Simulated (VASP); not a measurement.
# CaC2 (I4/mmm) in VASP: further runs, part 2 of 2

VASP 6.6.1. Earlier steps stand in the parts before.

## (3) Single point, PBEsol

Contents of INCAR:

```
ALGO     = Normal         # electronic algorithm
EDIFF    = 1E-6           # SCF threshold, eV
ENCUT    = 520            # plane-wave cutoff, eV
GGA      = PS             # functional
ISIF     = 2              # what is computed and relaxed
ISMEAR   = 0              # smearing method
LASPH    = T              # aspherical terms in the spheres
LCHARG   = F              # write CHGCAR
LREAL    = F              # projectors in reciprocal space
LWAVE    = F              # write WAVECAR
NBANDS   = 16             # bands
NELM     = 60             # most SCF steps
PREC     = Accurate       # precision mode
SIGMA    = 0.05           # smearing width, eV
```

Contents of KPOINTS:

```
k-points
0
Gamma
  12 12 12
```

Contents of POSCAR:

```
CaC2
1.0
   -1.9342985994      1.9342985994      3.2021112425
    1.9342985994     -1.9342985994      3.2021112425
    1.9342985994      1.9342985994     -3.2021112425
Ca C
1 2
Direct
    0.0000000000      0.0000000000      0.0000000000
    0.5978927200      0.5978927200      0.0000000000
    0.4021072800      0.4021072800      0.0000000000
```

Potentials or basis: VASP PAW PBE potentials, release 64 (Ca_sv, C).

Run with:

```
$ cat potpaw_PBE.64/Ca_sv/POTCAR potpaw_PBE.64/C/POTCAR > POTCAR
$ mpirun -np 1 vasp_std > vasp.out
```

OUTCAR:

```text
EDIFF = 1E-6
   ENCUT = 520
   GGA = PS
   ISIF = 2
   ISMEAR = 0
   LASPH = T
   LREAL = F
   NELM = 60
   PREC = Accurate

 ion  position               nearest neighbor table
   1  0.000  0.000  0.000-   2 2.58   3 2.58
   2  0.598  0.598  0.000-   3 1.25   1 2.58
   3  0.402  0.402  0.000-   2 1.25   1 2.58

  LATTYP: Found a body centered tetragonal cell.
 ALAT       =     3.8685971988
 C/A-ratio  =     1.6554379161

  Lattice vectors:

 A1 = (  -1.9342985994,   1.9342985994,   3.2021112425)
 A2 = (   1.9342985994,  -1.9342985994,   3.2021112425)
 A3 = (   1.9342985994,   1.9342985994,  -3.2021112425)

Analysis of symmetry for initial positions (statically):
=====================================================================
 Subroutine PRICEL returns:
 Original cell was already a primitive cell.

 Routine SETGRP: Setting up the symmetry group for a
 body centered tetragonal supercell.

 Subroutine GETGRP returns: Found 16 space group operations
 (whereof 16 operations were pure point group operations)
 out of a pool of 16 trial point group operations.

The static configuration has the point symmetry D_4h.

Analysis of symmetry for dynamics (positions and initial velocities):
=====================================================================
 Subroutine PRICEL returns:
 Original cell was already a primitive cell.

 Routine SETGRP: Setting up the symmetry group for a
 body centered tetragonal supercell.

 Subroutine GETGRP returns: Found 16 space group operations
 (whereof 16 operations were pure point group operations)
 out of a pool of 16 trial point group operations.

The dynamic configuration has the point symmetry D_4h.

 Subroutine INISYM returns: Found 16 space group operations
[... 114 lines left out ...]
   ISMEAR =     0;   SIGMA  =   0.05  broadening in eV -4-tet -1-fermi 0-gaus
   EFERMI_NEDOS =   21; number of points for ismear=-14 and -15
   IALGO  =     38    algorithm
   IMIX   =      4    mixing-type and parameters
     AMIX     =   0.40;   BMIX     =  1.00
     AMIX_MAG =   1.60;   BMIX_MAG =  1.00
  volume/ion in A,a.u.               =      15.97       107.80
  Fermi-wavevector in a.u.,A,eV,Ry     =   1.181185  2.232116 18.982815  1.395198
  Thomas-Fermi vector in A             =   2.317463
   LORBIT       =      0    0 simple, 1 ext, 2 COOP (PROOUT), +10 PAW based schemes
   GGA     = PS    functional components
   LHFCALC =     F    Hartree Fock is set to
   AEXX    =    0.0000 exact exchange contribution
   IVDW    =     0    specifies the selected vdW correction
   LEPSILON=     F    determine dielectric tensor
   LRPA    =     F    only Hartree local field effects (RPA)
 non-spin polarized calculation
 Gauss-broadening in eV      SIGMA  =   0.05
  energy-cutoff  :      520.00
  volume of cell :       47.92
 maximum number of plane-waves:      1304
   NGX = 15   NGY = 15   NGZ = 15

 number of electron      18.0000001 magnetization

 Free energy of the ion-electron system (eV)
  ---------------------------------------------------
  ext. energy  EPLUGINS =         0.00000000
  ---------------------------------------------------
  free energy    TOTEN  =       -21.17196883 eV

  energy without entropy =      -21.17196883  energy(sigma->0) =      -21.17196883

 E-fermi :   1.7464     XC(G=0):  -9.5955

 val. band max:        1.3892744351   @ k =  -0.4167  -0.4167   0.4167
 cond. band min:       2.5970030774   @ k =   0.5000   0.5000   0.0000
 fundamental gap:      1.2077286424
 Fermi energy:         1.7463920455

 k-point     1 :       0.0000    0.0000    0.0000
  band No.  band energies     occupation
      1     -37.3825      2.00000
      2     -18.4767      2.00000
      3     -18.4767      2.00000
      4     -18.3545      2.00000
      5     -11.4832      2.00000
      6      -1.3277      2.00000
[... 433 lines left out ...]
      3     -18.4984      2.00000
      4     -18.3848      2.00000
      5     -11.0954      2.00000
      6      -2.3925      2.00000
[... 8 lines left out ...]
     15       9.3987      0.00000
     16       9.9109      0.00000

 [... further k-points ...]

------------------------ aborting loop because EDIFF is reached ----------------------------------------

  FORCE on cell =-STRESS in cart. coord.  units (eV):
  Direction    XX          YY          ZZ          XY          YZ          ZX
  --------------------------------------------------------------------------------------
  -------------------------------------------------------------------------------------
  Total       -0.4837644     -0.4837644      0.0875681      0.0000000      0.0000000      0.0000000
  in kB      -16.1733910    -16.1733910      2.9276084      0.0000000      0.0000000      0.0000000
  external PRESSURE =      -9.8063912 kB  Pullay stress =       0.0000000 kB

 VOLUME and BASIS-vectors are now :
 -----------------------------------------------------------------------------
  energy-cutoff  :      520.00
  volume of cell :       47.92
      direct lattice vectors                 reciprocal lattice vectors
    -1.934298599  1.934298599  3.202111243     0.000000000  0.258491631  0.156146980
     1.934298599 -1.934298599  3.202111243     0.258491631  0.000000000  0.156146980
     1.934298599  1.934298599 -3.202111243     0.258491631  0.258491631  0.000000000

 POSITION                                       TOTAL-FORCE (eV/Angst)
 -----------------------------------------------------------------------------------
      0.00000      0.00000      0.00000         0.000000      0.000000      0.000000
      0.00000      0.00000      3.82904         0.000000      0.000000      0.724504
      0.00000      0.00000      2.57518        -0.000000     -0.000000     -0.724504
 -----------------------------------------------------------------------------------
    total drift:                                0.000000      0.000000      0.000000

  FREE ENERGIE OF THE ION-ELECTRON SYSTEM (eV)
  ---------------------------------------------------
  free  energy   TOTEN  =       -21.1719688250 eV

  energy  without entropy=      -21.1719688250  energy(sigma->0) =      -21.17196883
```

stdout:

```text
POSCAR found type information on POSCAR CaC
 POSCAR found :  2 types and       3 ions
 scaLAPACK will be used
 -----------------------------------------------------------------------------
|                                                                             |
|                                                                             |
|     You enforced a specific xc type in the INCAR file but a different       |
|     I HOPE YOU KNOW WHAT YOU ARE DOING!                                     |
|                                                                             |
 -----------------------------------------------------------------------------

 LDA part: xc-table for (Slater+PW92), standard interpolation
 POSCAR, INCAR and KPOINTS ok, starting setup
 FFT: planning ... GRIDC
 FFT: planning ... GRID_SOFT
 FFT: planning ... GRID
 WAVECAR not read
 entering main loop
```

Run time: 1.7 min. Hardware: 1 thread of Intel Xeon Platinum 8259CL at 2.50GHz (Skylake/Cascade Lake), shared host; peak memory 0.26 GiB.

What came out:

```
Free energy            : -21.1720 eV
Pressure               : -1.0 GPa
Largest force          : 0.725 eV/Å
Band gap on the k mesh : 1.21 eV (least direct gap 2.27 eV)
```

Forces in eV/Å, atoms in the order of the input:
```
Ca   0.000  0.000  0.000
C    0.000  0.000  0.725
C    0.000  0.000 -0.725
```

Caveat: the PAW data sets were made with another functional, which shifts forces and pressure a little.
